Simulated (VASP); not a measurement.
# MnPt3 (Pm-3m) in VASP: notebook

MnPt3 is run at these levels: PBEsol; tasks: single point.

All numbers are computed with VASP 6.6.1; they aren't measurements. Logs are shortened: lines on timing, memory, paths and dates and some standing lists are left out, and cuts for length are marked.

## 1. The cell of the first run

It takes space group Pm-3m (No. 221, cubic). Conventional cell: a = 3.897 Å, b = 3.897 Å, c = 3.897 Å, α = 90.00°, β = 90.00°, γ = 90.00°. Within 3.6 Å of Mn (site symmetry m-3m) lie 12 Pt at 2.76 Å. Pt (site symmetry 4/mmm) has 4 Mn at 2.76 Å and 8 Pt at 2.76 Å within 3.6 Å.

## 2. Single point, PBEsol, collinear spin, ferromagnetic start

INCAR

```
PREC = Accurate
ENCUT = 520
EDIFF = 1E-7
ISMEAR = -1
SIGMA = 0.1
LREAL = False
LASPH = True
NELM = 150
ALGO = Normal
ISIF = 2
LWAVE = False
LCHARG = False
ISPIN = 2
MAGMOM = 6.6 0 0 0
LORBIT = 11
NUPDOWN = 6.6
LMAXMIX = 4
GGA = PS
NBANDS = 34
```

KPOINTS

```
Automatic mesh
0
Gamma
  8 8 8
```

POSCAR

```
MnPt3
1.0
    3.8970000000      0.0000000000      0.0000000000
    0.0000000000      3.8970000000      0.0000000000
    0.0000000000      0.0000000000      3.8970000000
Mn Pt
1 3
Direct
    0.0000000000      0.0000000000      0.0000000000
    0.0000000000      0.5000000000      0.5000000000
    0.5000000000      0.0000000000      0.5000000000
    0.5000000000      0.5000000000      0.0000000000
```

Potentials or basis: VASP PAW PBE potentials, release 64 (Mn_pv, Pt).

Launch:

```bash
$ cat potpaw_PBE.64/Mn_pv/POTCAR potpaw_PBE.64/Pt/POTCAR > POTCAR
$ mpirun -np 1 vasp_std > vasp.out
```

OUTCAR:

```text
PREC = Accurate
   ENCUT = 520
   EDIFF = 1E-7
   ISMEAR = -1
   LREAL = False
   LASPH = True
   NELM = 150
   ISIF = 2
   ISPIN = 2
   LORBIT = 11
   NUPDOWN = 6.6
   GGA = PS

 ion  position               nearest neighbor table
   1  0.000  0.000  0.000-   2 2.76   3 2.76   4 2.76   2 2.76   3 2.76   2 2.76   4 2.76   2 2.76
                             3 2.76   4 2.76   3 2.76   4 2.76
   2  0.000  0.500  0.500-   1 2.76   3 2.76   4 2.76   1 2.76   4 2.76   1 2.76   3 2.76   1 2.76
                             3 2.76   4 2.76   4 2.76   3 2.76
   3  0.500  0.000  0.500-   1 2.76   2 2.76   4 2.76   1 2.76   4 2.76   2 2.76   4 2.76   4 2.76
                             1 2.76   2 2.76   1 2.76   2 2.76
   4  0.500  0.500  0.000-   1 2.76   2 2.76   3 2.76   2 2.76   3 2.76   1 2.76   3 2.76   3 2.76
                             1 2.76   2 2.76   2 2.76   1 2.76

  LATTYP: Found a simple cubic cell.
 ALAT       =     3.8970000000

  Lattice vectors:

 A1 = (   3.8970000000,   0.0000000000,   0.0000000000)
 A2 = (   0.0000000000,   3.8970000000,   0.0000000000)
 A3 = (   0.0000000000,   0.0000000000,   3.8970000000)

Analysis of symmetry for initial positions (statically):
=====================================================================
 Subroutine PRICEL returns:
 Original cell was already a primitive cell.

 Routine SETGRP: Setting up the symmetry group for a
 simple cubic supercell.

 Subroutine GETGRP returns: Found 48 space group operations
 (whereof 48 operations were pure point group operations)
 out of a pool of 48 trial point group operations.

The static configuration has the point symmetry O_h .

Analysis of symmetry for dynamics (positions and initial velocities):
=====================================================================
 Subroutine PRICEL returns:
 Original cell was already a primitive cell.

 Routine SETGRP: Setting up the symmetry group for a
 simple cubic supercell.

 Subroutine GETGRP returns: Found 48 space group operations
 (whereof 48 operations were pure point group operations)
 out of a pool of 48 trial point group operations.

The dynamic configuration has the point symmetry O_h .

Analysis of structural, dynamic, and magnetic symmetry:
=====================================================================
 Subroutine PRICEL returns:
 Original cell was already a primitive cell.

 Routine SETGRP: Setting up the symmetry group for a
 simple cubic supercell.

 Subroutine GETGRP returns: Found 48 space group operations
 (whereof 48 operations were pure point group operations)
 out of a pool of 48 trial point group operations.
[... 133 lines left out ...]
   IVDW    =     0    specifies the selected vdW correction
   LEPSILON=     F    determine dielectric tensor
   LRPA    =     F    only Hartree local field effects (RPA)
 spin polarized calculation
  energy-cutoff  :      520.00
  volume of cell :       59.18
 maximum number of plane-waves:      1628
 NGX is ok and might be reduce to    30
   NGX = 15   NGY = 15   NGZ = 15

 number of electron      42.9999968 magnetization       6.5999987

 Free energy of the ion-electron system (eV)
  ---------------------------------------------------
  ext. energy  EPLUGINS =         0.00000000
  ---------------------------------------------------
  free energy    TOTEN  =       -30.97726776 eV

  energy without entropy =      -30.89819869  energy(sigma->0) =      -30.93773322

 E-fermi :   9.6457     XC(G=0): -13.3539

 val. band max:       11.4633485925   @ k =   0.3750   0.3750   0.0000
 cond. band min:       9.6564074191   @ k =   0.3750   0.1250   0.0000
 fundamental gap:     -1.8069411734
 Fermi energy:        11.4840472529

 spin component 1

 k-point     1 :       0.0000    0.0000    0.0000
  band No.  band energies     occupation
      1     -39.1834      1.00000
      2     -39.1834      1.00000
      3     -39.1834      1.00000
      4       0.3387      1.00000
      5       3.1563      1.00000
      6       3.7759      1.00000
[... 853 lines left out ...]
     32      22.6674      0.00000
     33      23.2505      0.00000

 [... further k-points ...]

 spin component 2

 k-point     1 :       0.0000    0.0000    0.0000
  band No.  band energies     occupation
      1     -34.9168      1.00000
      2     -34.9168      1.00000
      3     -34.9168      1.00000
      4       0.7208      1.00000
      5       3.5875      1.00000
      6       4.4590      1.00000
[... 853 lines left out ...]
     32      23.6024      0.00000
     33      23.8065      0.00000

 [... further k-points ...]

 [bands above 33 left out]

------------------------ aborting loop because EDIFF is reached ----------------------------------------

  FORCE on cell =-STRESS in cart. coord.  units (eV):
  Direction    XX          YY          ZZ          XY          YZ          ZX
  --------------------------------------------------------------------------------------
  -------------------------------------------------------------------------------------
  Total        1.1977920      1.1977920      1.1977920     -0.0000000     -0.0000000      0.0000000
  in kB       32.4265517     32.4265517     32.4265517     -0.0000000     -0.0000000      0.0000000
  external PRESSURE =      32.4265517 kB  Pullay stress =       0.0000000 kB

 VOLUME and BASIS-vectors are now :
 -----------------------------------------------------------------------------
  energy-cutoff  :      520.00
  volume of cell :       59.18
      direct lattice vectors                 reciprocal lattice vectors
     3.897000000  0.000000000  0.000000000     0.256607647  0.000000000  0.000000000
     0.000000000  3.897000000  0.000000000     0.000000000  0.256607647  0.000000000
     0.000000000  0.000000000  3.897000000     0.000000000  0.000000000  0.256607647

 POSITION                                       TOTAL-FORCE (eV/Angst)
 -----------------------------------------------------------------------------------
      0.00000      0.00000      0.00000         0.000000      0.000000      0.000000
      0.00000      1.94850      1.94850         0.000000      0.000000      0.000000
      1.94850      0.00000      1.94850         0.000000      0.000000      0.000000
      1.94850      1.94850      0.00000         0.000000      0.000000      0.000000
 -----------------------------------------------------------------------------------
    total drift:                                0.000000      0.000000     -0.000000

  FREE ENERGIE OF THE ION-ELECTRON SYSTEM (eV)
  ---------------------------------------------------
  free  energy   TOTEN  =       -30.9772677592 eV

  energy  without entropy=      -30.8981986908  energy(sigma->0) =      -30.93773322

 total charge

# of ion       s       p       d       tot
------------------------------------------
    1        0.291   6.256   4.960  11.507
    2        0.681   0.621   8.040   9.343
    3        0.681   0.621   8.040   9.343
    4        0.681   0.621   8.040   9.343
--------------------------------------------------
tot          2.335   8.119  29.079  39.534

 magnetization (x)

# of ion       s       p       d       tot
------------------------------------------
    1        0.037   0.047   3.971   4.055
    2        0.002   0.043   0.707   0.752
    3        0.002   0.043   0.707   0.752
    4        0.002   0.043   0.707   0.752
--------------------------------------------------
tot          0.043   0.174   6.093   6.310
```

OSZICAR:

```text
N       E                     dE             d eps       ncg     rms          rms(c)
DAV:   1     0.371113725912E+03    0.37111E+03   -0.21684E+04  4808   0.134E+03
DAV:   2    -0.139372473154E+02   -0.38505E+03   -0.36090E+03  4904   0.363E+02
DAV:   3    -0.314567971234E+02   -0.17520E+02   -0.17017E+02  5364   0.837E+01
DAV:   4    -0.316708870127E+02   -0.21409E+00   -0.21384E+00  5512   0.908E+00
DAV:   5    -0.316746903292E+02   -0.38033E-02   -0.38031E-02  5574   0.125E+00    0.294E+01
DAV:   6    -0.308673276723E+02    0.80736E+00   -0.37058E+00  5078   0.184E+01    0.135E+01
DAV:   7    -0.309755442561E+02   -0.10822E+00   -0.15028E+00  5158   0.121E+01    0.893E+00
DAV:   8    -0.309887306513E+02   -0.13186E-01   -0.27902E-01  5166   0.735E+00    0.461E+00
DAV:   9    -0.309797737733E+02    0.89569E-02   -0.44138E-02  5712   0.232E+00    0.189E+00
DAV:  10    -0.309767029025E+02    0.30709E-02   -0.90215E-03  5264   0.625E-01    0.420E-01
DAV:  11    -0.309772924651E+02   -0.58956E-03   -0.60866E-04  5318   0.197E-01    0.107E-01
DAV:  12    -0.309772704687E+02    0.21996E-04   -0.86027E-05  5424   0.120E-01    0.314E-02
DAV:  13    -0.309772669522E+02    0.35165E-05   -0.17179E-05  5404   0.350E-02    0.142E-02
DAV:  14    -0.309772679136E+02   -0.96139E-06   -0.53367E-06  5458   0.241E-02    0.551E-03
DAV:  15    -0.309772677977E+02    0.11584E-06   -0.39366E-07  5292   0.583E-03    0.169E-03
DAV:  16    -0.309772677592E+02    0.38531E-07   -0.43739E-08  3024   0.144E-03
   1 F= -.30977268E+02 E0= -.30937733E+02  d E =-.790691E-01  mag=     6.6000
```

stdout:

```text
POSCAR found type information on POSCAR MnPt
 POSCAR found :  2 types and       4 ions
 scaLAPACK will be used
 -----------------------------------------------------------------------------
|                                                                             |
|                                                                             |
|     You enforced a specific xc type in the INCAR file but a different       |
|     I HOPE YOU KNOW WHAT YOU ARE DOING!                                     |
|                                                                             |
 -----------------------------------------------------------------------------

 LDA part: xc-table for (Slater+PW92), standard interpolation
 POSCAR, INCAR and KPOINTS ok, starting setup
 FFT: planning ... GRIDC
 FFT: planning ... GRID_SOFT
 FFT: planning ... GRID
 WAVECAR not read
 entering main loop
```

Wall time 2.6 min (1 thread of Oxide Virtual Turin-like, shared host); peak memory 0.22 GiB.

What came out:

- Free energy: -30.9773 eV
- Pressure: 3.2 GPa
- Net moment: 6.60 μB per cell
- Site moments: Mn +4.05; Pt +0.75 μB
- Valence electrons inside the program's atomic spheres: Mn 11.51; Pt 9.34

Caveat: the cell stands under pressure; the PAW data sets were made with another functional, which shifts forces and pressure a little; spin-orbit coupling is left out, which moves the levels of the heavy elements; the total moment is fixed, so each spin has its own Fermi level and the state may be an excited one.

## 3. Single point, PBEsol, collinear spin, ferromagnetic start

INCAR

```
SYSTEM = MnPt3
ALGO     = Normal         ! electronic algorithm
EDIFF    = 1E-6           ! SCF threshold, eV
ENCUT    = 520            ! plane-wave cutoff, eV
GGA      = PS             ! functional
ISIF     = 2              ! what is computed and relaxed
ISMEAR   = -1             ! smearing method
ISPIN    = 2              ! spin polarisation
LASPH    = .TRUE.         ! aspherical terms in the spheres
LCHARG   = .FALSE.        ! write CHGCAR
LMAXMIX  = 4              ! l up to which the mixer works
LORBIT   = 11             ! projections on sites
LREAL    = .FALSE.        ! projectors in reciprocal space
LWAVE    = .FALSE.        ! write WAVECAR
MAGMOM   = 0.82 0 0 0     ! initial moments
NBANDS   = 34             ! bands
NELM     = 150            ! most SCF steps
NUPDOWN  = 0.82           ! fixed moment
PREC     = Accurate       ! precision mode
SIGMA    = 0.1            ! smearing width, eV
```

KPOINTS

```
k-points
0
G
  8 8 8
  0 0 0
```

POSCAR is that of step 2.

Potentials or basis: VASP PAW PBE potentials, release 64 (Mn_pv, Pt).

Launch:

```bash
$ cat potpaw_PBE.64/Mn_pv/POTCAR potpaw_PBE.64/Pt/POTCAR > POTCAR
$ mpirun -np 1 vasp_std > vasp.out
```

OUTCAR:

```text
SYSTEM = MnPt3
   EDIFF = 1E-6
   ENCUT = 520
   GGA = PS
   ISIF = 2
   ISMEAR = -1
   ISPIN = 2
   LASPH = .TRUE.
   LORBIT = 11
   LREAL = .FALSE.
   NELM = 150
   NUPDOWN = 0.82
   PREC = Accurate

 ion  position               nearest neighbor table
   1  0.000  0.000  0.000-   2 2.76   3 2.76   4 2.76   2 2.76   3 2.76   2 2.76   4 2.76   2 2.76
                             3 2.76   4 2.76   3 2.76   4 2.76
   2  0.000  0.500  0.500-   1 2.76   3 2.76   4 2.76   1 2.76   4 2.76   1 2.76   3 2.76   1 2.76
                             3 2.76   4 2.76   4 2.76   3 2.76
   3  0.500  0.000  0.500-   1 2.76   2 2.76   4 2.76   1 2.76   4 2.76   2 2.76   4 2.76   4 2.76
                             1 2.76   2 2.76   1 2.76   2 2.76
   4  0.500  0.500  0.000-   1 2.76   2 2.76   3 2.76   2 2.76   3 2.76   1 2.76   3 2.76   3 2.76
                             1 2.76   2 2.76   2 2.76   1 2.76

  LATTYP: Found a simple cubic cell.
 ALAT       =     3.8970000000

  Lattice vectors:

 A1 = (   3.8970000000,   0.0000000000,   0.0000000000)
 A2 = (   0.0000000000,   3.8970000000,   0.0000000000)
 A3 = (   0.0000000000,   0.0000000000,   3.8970000000)

Analysis of symmetry for initial positions (statically):
=====================================================================
 Subroutine PRICEL returns:
 Original cell was already a primitive cell.

 Routine SETGRP: Setting up the symmetry group for a
 simple cubic supercell.

 Subroutine GETGRP returns: Found 48 space group operations
 (whereof 48 operations were pure point group operations)
 out of a pool of 48 trial point group operations.

The static configuration has the point symmetry O_h .

Analysis of symmetry for dynamics (positions and initial velocities):
=====================================================================
 Subroutine PRICEL returns:
 Original cell was already a primitive cell.

 Routine SETGRP: Setting up the symmetry group for a
 simple cubic supercell.

 Subroutine GETGRP returns: Found 48 space group operations
 (whereof 48 operations were pure point group operations)
[... 171 lines left out ...]
 cond. band min:      10.1865681765   @ k =   0.5000   0.3750   0.2500
 fundamental gap:     -0.5765344693
 Fermi energy:        10.1572850271

 spin component 1

 k-point     1 :       0.0000    0.0000    0.0000
  band No.  band energies     occupation
      1     -38.3883      1.00000
      2     -38.3883      1.00000
      3     -38.3883      1.00000
      4       0.4934      1.00000
      5       3.2861      1.00000
      6       4.0001      1.00000
[... 853 lines left out ...]
     32      22.9406      0.00000
     33      23.4330      0.00000

 [... further k-points ...]

 spin component 2

 k-point     1 :       0.0000    0.0000    0.0000
  band No.  band energies     occupation
      1     -36.6877      1.00000
      2     -36.6877      1.00000
      3     -36.6877      1.00000
      4       0.4904      1.00000
      5       3.2370      1.00000
      6       4.0891      1.00000
[... 853 lines left out ...]
     32      23.1666      0.00000
     33      23.4490      0.00000

 [... further k-points ...]

 [bands above 33 left out]

------------------------ aborting loop because EDIFF is reached ----------------------------------------

  FORCE on cell =-STRESS in cart. coord.  units (eV):
  Direction    XX          YY          ZZ          XY          YZ          ZX
  --------------------------------------------------------------------------------------
  -------------------------------------------------------------------------------------
  Total       -4.2590652     -4.2590652     -4.2590652     -0.0000000     -0.0000000      0.0000000
  in kB     -115.3011544   -115.3011544   -115.3011544     -0.0000000     -0.0000000      0.0000000
  external PRESSURE =    -115.3011544 kB  Pullay stress =       0.0000000 kB

 VOLUME and BASIS-vectors are now :
 -----------------------------------------------------------------------------
  energy-cutoff  :      520.00
  volume of cell :       59.18
      direct lattice vectors                 reciprocal lattice vectors
     3.897000000  0.000000000  0.000000000     0.256607647  0.000000000  0.000000000
     0.000000000  3.897000000  0.000000000     0.000000000  0.256607647  0.000000000
     0.000000000  0.000000000  3.897000000     0.000000000  0.000000000  0.256607647

 POSITION                                       TOTAL-FORCE (eV/Angst)
 -----------------------------------------------------------------------------------
      0.00000      0.00000      0.00000         0.000000      0.000000      0.000000
      0.00000      1.94850      1.94850         0.000000      0.000000      0.000000
      1.94850      0.00000      1.94850         0.000000      0.000000      0.000000
      1.94850      1.94850      0.00000         0.000000      0.000000      0.000000
 -----------------------------------------------------------------------------------
    total drift:                                0.000000      0.000000     -0.000000

  FREE ENERGIE OF THE ION-ELECTRON SYSTEM (eV)
  ---------------------------------------------------
  free  energy   TOTEN  =       -30.7472921796 eV

  energy  without entropy=      -30.5078855958  energy(sigma->0) =      -30.62758889

 total charge

# of ion       s       p       d       tot
------------------------------------------
    1        0.289   6.245   5.010  11.543
    2        0.666   0.639   7.993   9.298
    3        0.666   0.639   7.993   9.298
    4        0.666   0.639   7.993   9.298
--------------------------------------------------
tot          2.286   8.161  28.991  39.438

 magnetization (x)

# of ion       s       p       d       tot
------------------------------------------
    1        0.008   0.014   1.595   1.618
    2       -0.010  -0.019  -0.253  -0.282
    3       -0.010  -0.019  -0.253  -0.282
    4       -0.010  -0.019  -0.253  -0.282
--------------------------------------------------
tot         -0.022  -0.044   0.838   0.772
```

OSZICAR:

```text
N       E                     dE             d eps       ncg     rms          rms(c)
DAV:   1     0.363941153636E+03    0.36394E+03   -0.21758E+04  4784   0.134E+03
DAV:   2    -0.168625597350E+02   -0.38080E+03   -0.35654E+03  4910   0.359E+02
DAV:   3    -0.339002856437E+02   -0.17038E+02   -0.16375E+02  5338   0.818E+01
DAV:   4    -0.341180018064E+02   -0.21772E+00   -0.21742E+00  5534   0.910E+00
DAV:   5    -0.341217834062E+02   -0.37816E-02   -0.37814E-02  5536   0.125E+00    0.267E+01
DAV:   6    -0.492246566213E+02   -0.15103E+02   -0.13239E+02  4994   0.606E+01    0.506E+01
DAV:   7    -0.307519168624E+02    0.18473E+02   -0.19294E+01  5352   0.744E+01    0.103E+01
DAV:   8    -0.307081470113E+02    0.43770E-01   -0.17608E+00  5168   0.744E+00    0.405E+00
DAV:   9    -0.307321440127E+02   -0.23997E-01   -0.30324E-01  5582   0.245E+00    0.168E+00
DAV:  10    -0.307447138023E+02   -0.12570E-01   -0.60965E-02  5520   0.138E+00    0.557E-01
DAV:  11    -0.307471013456E+02   -0.23875E-02   -0.61991E-03  5538   0.478E-01    0.308E-01
DAV:  12    -0.307473198972E+02   -0.21855E-03   -0.11964E-03  5992   0.198E-01    0.139E-01
DAV:  13    -0.307472719864E+02    0.47911E-04   -0.22726E-04  5712   0.953E-02    0.564E-02
DAV:  14    -0.307472917640E+02   -0.19778E-04   -0.60737E-05  5276   0.500E-02    0.300E-02
DAV:  15    -0.307472917806E+02   -0.16546E-07   -0.12479E-05  4218   0.194E-02    0.868E-03
DAV:  16    -0.307472921796E+02   -0.39902E-06   -0.98665E-07  2868   0.625E-03
   1 F= -.30747292E+02 E0= -.30627589E+02  d E =-.239407E+00  mag=     0.8200
```

It took 3.3 min on 1 thread of Oxide Virtual Turin-like, shared host; peak memory 0.22 GiB.

What came out:

```
Free energy                                           : -30.7473 eV
Pressure                                              : -11.5 GPa
Net moment                                            : 0.82 μB per cell
Site moments                                          : Mn +1.62; Pt -0.28 μB
Valence electrons inside the program's atomic spheres : Mn 11.54; Pt 9.30
```

Caveat: the cell stands under tension; the PAW data sets were made with another functional, which shifts forces and pressure a little; spin-orbit coupling is left out, which moves the levels of the heavy elements; the total moment is fixed, so each spin has its own Fermi level and the state may be an excited one.

(Continued in part 2 of 2.)
